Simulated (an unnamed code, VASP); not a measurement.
**Ca2Ge in two plane-wave programs**

Wanted: the spread between two codes on one cell, functional and k mesh. The cell is taken from a series of VASP runs on this material, whose earlier steps may have relaxed, scaled or displaced it; both programs get it as it stands.

Main program and level: unnamed code; plane waves, with VASP 6.6.1 beside it; zone-centre phonons at LDA.

In doubt: the program warns that the response may not be converged on this k-mesh, which bears on the force constants and all frequencies.

## Step 1: The starting structure

Symmetry: Fm-3m, No. 225, cubic system. Conventional cell: a = 7.187 Å, b = 7.187 Å, c = 7.187 Å, α = 90.00°, β = 90.00°, γ = 90.00°. Nearest to Ca lie 4 Ge at 3.11 Å. Nearest to Ge lie 8 Ca at 3.11 Å. Farther neighbours are not listed.

## Step 2: unnamed code: zone-centre phonons, LDA

The unnamed code runs on its default PAW (the set named soft_2) files.

Second derivatives magnify differences that forces hide, and they need a tight electronic threshold.

input.yaml reads:

```yaml
crystal:
  lattice:
    - [0.0, 3.593705, 3.593705]
    - [3.593705, 0.0, 3.593705]
    - [3.593705, 3.593705, 0.0]
  atoms:
    - { symbol: Ca, position: [0.75, 0.75, 0.75] }
    - { symbol: Ca, position: [0.25, 0.25, 0.25] }
    - { symbol: Ge, position: [0.0, 0.0, 0.0] }
hamiltonian:
  xc: lda
  pseudopotentials: { kind: paw }
kpoints:
  mp_grid: { grid: [10, 10, 10] }
scf:
  occupations: { method: fixed }
phonons:
  method: dfpt
  qpoints: [[0, 0, 0]]
  dielectric: true
  rigid_motions: translations
```

Command:

```
$ dft run input.yaml --threads 4 --pin off --max-ram 9216MiB --backend cpu --events-out ev --progress --plain --runs-dir out
```

Numbers of over 12 decimals in the logs are rounded to 6 here.

The program printed:

```text
Engine: dft, aarch64-unknown-linux-gnu
Pseudopotentials: kind: paw
Pseudopotential: Ca, paw, valence charge 10, recommended cutoff 420 eV (normal), Ca.paw
Pseudopotential: Ge, paw, valence charge 14, recommended cutoff 420 eV (normal), Ge.paw
Functional definition: SPW92
  exchange = slater_x
  correlation = pw_c
Crystal: 3 atoms, lattice volume = 92.823 Å³
Basis set: ecut = 420 eV, 1837 PW (Γ), exchange–correlation on 72×72×72 points (8 copies of the dense FFT grid, shifted against one another)
Bands: 21, of which v1, the nominal top of the filled ones, is band 17 counted from 1 (16 counted from 0)
Symmetry: 48 space group operations
k-points: 171 of 1000 (irreducible under 4 space group operations, time reversal used)
Non-local potential: Ca, projectors of the file, l = 0: 3, l = 1: 2, l = 2: 2
Non-local potential: Ge, projectors of the file, l = 0: 2, l = 1: 2, l = 2: 3, l = 3: 1
PAW form: soft (Blöchl's): semilocal exchange-correlation on the pseudo side does not see the compensation charge
PAW frozen core: Ca, regenerated for the run's functional, and the local potential with it (the file was generated under x = pbe(κ = 0.804, μ = 0.219515), c = pbe(β = 0.066725))
PAW frozen core: Ge, regenerated for the run's functional, and the local potential with it (the file was generated under x = pbe(κ = 0.804, μ = 0.219515), c = pbe(β = 0.066725))
PAW one-centre angular grid: Ca, 110 points (default); XC on 64 Gauss nodes
PAW one-centre angular grid: Ge, 590 points (default); XC on 64 Gauss nodes
Initial density: superposition of atomic densities (neutral atoms: chi_scale 0, normalization atom), corrected by the library's trained network
Initial wavefunctions: pseudopotential atomic-orbital guess
Functional: x = slater, c = lda
SCF iter   1: F=—  HF=-7762.850165 eV  |F-HF|=—  |Δ(HF+E_count)|=         —  Δρ=4.64e-3  dr2=1.19e-2  ethr=1.77e-3  ⟨swp⟩=4.4  Hψ=14846  notcnv=0  defer=198
preconditioner: auto → none  [insulator: Δε(μ)=0.561 eV  Ē_g=4.749 eV  n_scr=14 (ndim 8)  ℏωp=10.9 eV  f_vac=0.008  ε∞_Penn≈6.3]
SCF iter   2: F=—  HF=-7762.849190 eV  |F-HF|=—  |Δ(HF+E_count)|=   9.74e-4  Δρ=2.06e-3  dr2=2.76e-3  ethr=3.49e-5  ⟨swp⟩=3.1  Hψ=8222  notcnv=0  defer=330
SCF iter   3: F=—  HF=-7762.849208 eV  |F-HF|=—  |Δ(HF+E_count)|=   1.78e-5  Δρ=8.42e-4  dr2=6.42e-4  ethr=8.13e-6  ⟨swp⟩=2.2  Hψ=4622  notcnv=0  defer=339
SCF iter   4: F=—  HF=-7762.849108 eV  |F-HF|=—  |Δ(HF+E_count)|=   1.00e-4  Δρ=1.89e-4  dr2=2.70e-5  ethr=1.89e-6  ⟨swp⟩=2.0  Hψ=6501  notcnv=0  defer=334
SCF iter   5: F=—  HF=-7762.849094 eV  |F-HF|=—  |Δ(HF+E_count)|=   1.37e-5  Δρ=2.19e-5  dr2=5.08e-7  ethr=7.95e-8  ⟨swp⟩=2.0  Hψ=6156  notcnv=0  defer=72
SCF iter   6: F=—  HF=-7762.849094 eV  |F-HF|=—  |Δ(HF+E_count)|=   2.38e-7  Δρ=6.09e-6  dr2=1.44e-8  ethr=1.49e-9  ⟨swp⟩=2.0  Hψ=4247  notcnv=0  defer=25
SCF iter   7: F=—  HF=-7762.849094 eV  |F-HF|=—  |Δ(HF+E_count)|=   5.37e-9  Δρ=5.43e-7  dr2=1.12e-10  ethr=4.24e-11  ⟨swp⟩=3.0  Hψ=6623  notcnv=0  defer=25
SCF iter   8: F=-7762.849094 eV  HF=-7762.849094 eV  |F-HF|=0.00e0  |Δ(HF+E_count)|=  5.46e-12  Δρ=5.16e-8  dr2=2.58e-12  ethr=1.00e-12  ⟨swp⟩=9.3  Hψ=22604  notcnv=0
SCF 1 converged in 8 iterations: F = -7762.849094 eV  dr2 = 2.58e-12
  greatest PAW one-centre occupation: 0.998 electrons in one spin orbital (limit 2), on the Ge atom at site 2 (counted from 0), in its partial waves of l = 2
NSCF: frozen V_eff on 2 k-points
DFPT response loops at Γ: preconditioner auto → Resta (q_TF=auto, 2.308 Å⁻¹)  ε∞=10.4 (no band partly filled); β = 1.00, the filter's whole step (`scf.mixing.beta` (0.50) is not read by the response loops at its default; to damp them type it under 1.00, their step now; it binds the ground state too); Broyden in place of MSR1
── the response to a field inside a basis, on 10×10×10 k-points: an SCF that follows is theirs, and a resumed run solves both again ──
Bands: 18, of which v1, the nominal top of the filled ones, is band 17 counted from 1 (16 counted from 0)
k-points: 110 of 1000 (irreducible under 12 space group operations)
Initial density: handed on by an earlier stage of this run
Initial wavefunctions: pseudopotential atomic-orbital guess (no wavefunctions were taken with the density)
Eigensolver: Dense (110 Hₖ)
SCF iter   1: F=—  HF=-7762.845379 eV  |F-HF|=—  |Δ(HF+E_count)|=         —  Δρ=6.74e-5  dr2=1.20e-6  ethr=1.00e-1
preconditioner: auto → none  [insulator: Δε(μ)=0.601 eV  Ē_g=3.745 eV  n_scr=14 (ndim 8)  ℏωp=10.9 eV  f_vac=0.017  ε∞_Penn≈9.5]
SCF iter   2: F=—  HF=-7762.845378 eV  |F-HF|=—  |Δ(HF+E_count)|=   9.34e-7  Δρ=5.23e-5  dr2=1.11e-6  ethr=3.54e-9
SCF iter   3: F=—  HF=-7762.845378 eV  |F-HF|=—  |Δ(HF+E_count)|=   2.47e-7  Δρ=1.47e-5  dr2=3.21e-7  ethr=3.28e-9
SCF iter   4: F=-7762.845378 eV  HF=-7762.845378 eV  |F-HF|=1.04e-8  |Δ(HF+E_count)|=   1.11e-7  Δρ=3.44e-6  dr2=1.59e-8  ethr=9.45e-10
SCF 1 converged in 4 iterations: F = -7762.845378 eV  dr2 = 1.59e-8
DFPT response loops at Γ: preconditioner auto → Resta (q_TF=auto, 2.308 Å⁻¹)  ε∞=10.0 (no band partly filled); β = 1.00, the filter's whole step (`scf.mixing.beta` (0.50) is not read by the response loops at its default; to damp them type it under 1.00, their step now; it binds the ground state too); Broyden in place of MSR1
WARN: field response: ε∞ stands inside a basis, on 10×10×10 points; the force constants stand on the 10×10×10 k-mesh, whose period is 12.70 times the interband length at k = (0.0000, -0.5000, -0.5000), direct gap 0.550 eV, under 14: take them and everything formed from them as unconverged, and compare with a denser kpoints.mp_grid
SCF converged after 8 iterations
Free energy (F): -7762.849094 eV
Harris-Foulkes:  -7762.849094 eV  (|F-HF|=0.00e0)
Internal energy: -7762.849094 eV  (E = F + TS)
E sigma→0 (E₀):  -7762.849094 eV
Fermi energy:    5.540373 eV
--- Per-component energies (eV) ---
  E_band       = -476.250986
  E_kinetic    = 665.635306
  E_local      = -4317.147560  (includes V_loc(G=0)·N_el)
  E_nonlocal   = 555.002253
  E_hartree    = 1736.536486
  E_xc         = -344.905644
  E_vxc        = -404.173114  (∫ρ·V_xc dr)
  E_paw        = -3573.521282  (= ΣΔE_a)
  E_vpaw       = -448.641131  (= ΣTr[D̂ρ^β])
  E_aug_tail   = 0.000332  (compensation charges beyond the density's cutoff)
  E_ewald      = -2486.923642
  E_core_change = 2.474658  (= ΣΔE_core)
  E_smearing   = -0.000000  (= −TS)
  E_closure    = -0.000000  (closes the sum)
  Σ components = -7762.849094   (vs F -7762.849094, Δ=0.00e0)
--- Band table (eV; the first three rows and the last of 171) ---
  k-point 0: bands = [... 13 lower, -1.7731, 5.1467, 5.1467, 5.1467, 6.7098, 7.3567, 7.3567, 10.4881]
  k-point 1: bands = [... 13 lower, -1.7257, 4.8433, 5.1765, 5.1765, 7.1421, 7.3848, 7.3848, 10.0642]
  k-point 2: bands = [... 13 lower, -1.5973, 4.3518, 5.2554, 5.2554, 7.4745, 7.4745, 7.9338, 9.4757]
  k-point 170: bands = [... 13 lower, -1.0732, 4.1933, 4.3876, 5.3112, 6.7133, 8.0765, 8.1274, 8.7710]
--- Phonons (Γ-DFPT): 2 representative perturbations + reference, on 171 of 1000 k-points (Σ response iterations 6) ---
  k mesh reduced under 4 symmetry operations, with k and −k counted as one. Each operation leaves every solved perturbation unchanged. A smaller set is not considered because the run solves the response to a homogeneous field
  ASR residual: 1.362e-5 → 0.000e0 eV/Å²; symmetrization residual: 4.901e-6 eV/Å²
  ASR residual per site (eV/Å²): 1.36e-5 1.36e-5 6.53e-6
  Γ frequencies (cm⁻¹): 0.00 0.00 0.00 145.16 145.16 145.16 178.24 178.24 178.24
  ε∞ (high-frequency dielectric tensor):
       12.670514     0.000000     0.000000
        0.000000    12.670514     0.000000
        0.000000     0.000000    12.670514
  ε⁰ (static dielectric tensor: ions relaxed, cell fixed):
       21.276433    -0.000000     0.000000
       -0.000000    21.276433     0.000000
        0.000000     0.000000    21.276433
  ε⁰ − ε∞ (ionic part):
        8.605920    -0.000000     0.000000
       -0.000000     8.605920     0.000000
        0.000000     0.000000     8.605920
  softest optical mode at Γ: 145.16 cm⁻¹; the repairs (sum rule, projections) moved no ω² at Γ by more than (0.63 cm⁻¹)²
  Born effective charges Z* (e; rows j = field, columns β = displacement):
    site 0:
         1.80513    0.00000   -0.00000
        -0.00000    1.80513    0.00000
         0.00000    0.00000    1.80513
    site 1:
         1.80513    0.00000    0.00000
         0.00000    1.80513    0.00000
        -0.00000    0.00000    1.80513
    site 2:
        -3.61025   -0.00000    0.00000
         0.00000   -3.61025   -0.00000
         0.00000   -0.00000   -3.61025
  Z* charge neutrality: 2.198e-3 e pre-enforcement
  solved inside a basis spanned on kpoints, on 10×10×10 k-points, its susceptibility summed on 14×14×14: ε∞ is read to err by 3.6e-2, Z* by 1.6e-2 e (field_mesh: kpoints solves on kpoints); Z* is corrected for what the basis lacks
  optical modes at Γ without the LO–TO term, one row a degenerate level:
      ω (cm⁻¹)  modes    IR ((D/Å)²/amu)
        145.16      3            23.6750
        178.24      3             0.0000
  optical modes at Γ + LO–TO along q̂ = [1.0000, 0.0000, 0.0000]:
      ω (cm⁻¹)  modes    IR ((D/Å)²/amu)
        145.16      2            15.7833
        178.24      3             0.0000
        188.10      1             7.8917
  optical modes at Γ + LO–TO along q̂ = [0.0000, 1.0000, 0.0000]:
      ω (cm⁻¹)  modes    IR ((D/Å)²/amu)
        145.16      2            15.7833
        178.24      3             0.0000
        188.10      1             7.8917
  optical modes at Γ + LO–TO along q̂ = [0.0000, 0.0000, 1.0000]:
      ω (cm⁻¹)  modes    IR ((D/Å)²/amu)
        145.16      2            15.7833
        178.24      3             0.0000
        188.10      1             7.8917
--- Phonons (arbitrary-q DFPT): 1 explicit q-point ---
  q = [0, 0, 0] (of the zone-centre solve; hermiticity 3.01e-6, symmetrization 8.72e-8): -0.00 0.00 0.00 145.16 145.16 145.16 178.24 178.24 178.24
  sum rule: each row above includes the acoustic sum rule's correction from the zone centre's row sums; it moved no ω² by more than (0.30 cm⁻¹)²
```

The job ended after 64 s (4 threads of Arm Neoverse V1, shared host; peak memory 1.5 GiB; 4.1 min of CPU time).

(Continued in part 2 of 3.)

[Lines on the potential files, build, host, timing and source positions are cut from VASP's logs without a mark.]

[Logs are printed without paths, hosts, clocks, repeated set-up lines and the standing remarks that a program may print on its own settings, such as how far it seeks lower states.]

[Hosts, paths, dates, database ids (printed as entryN), source tags and the programs' standing remarks are cut or masked in the printed files.]
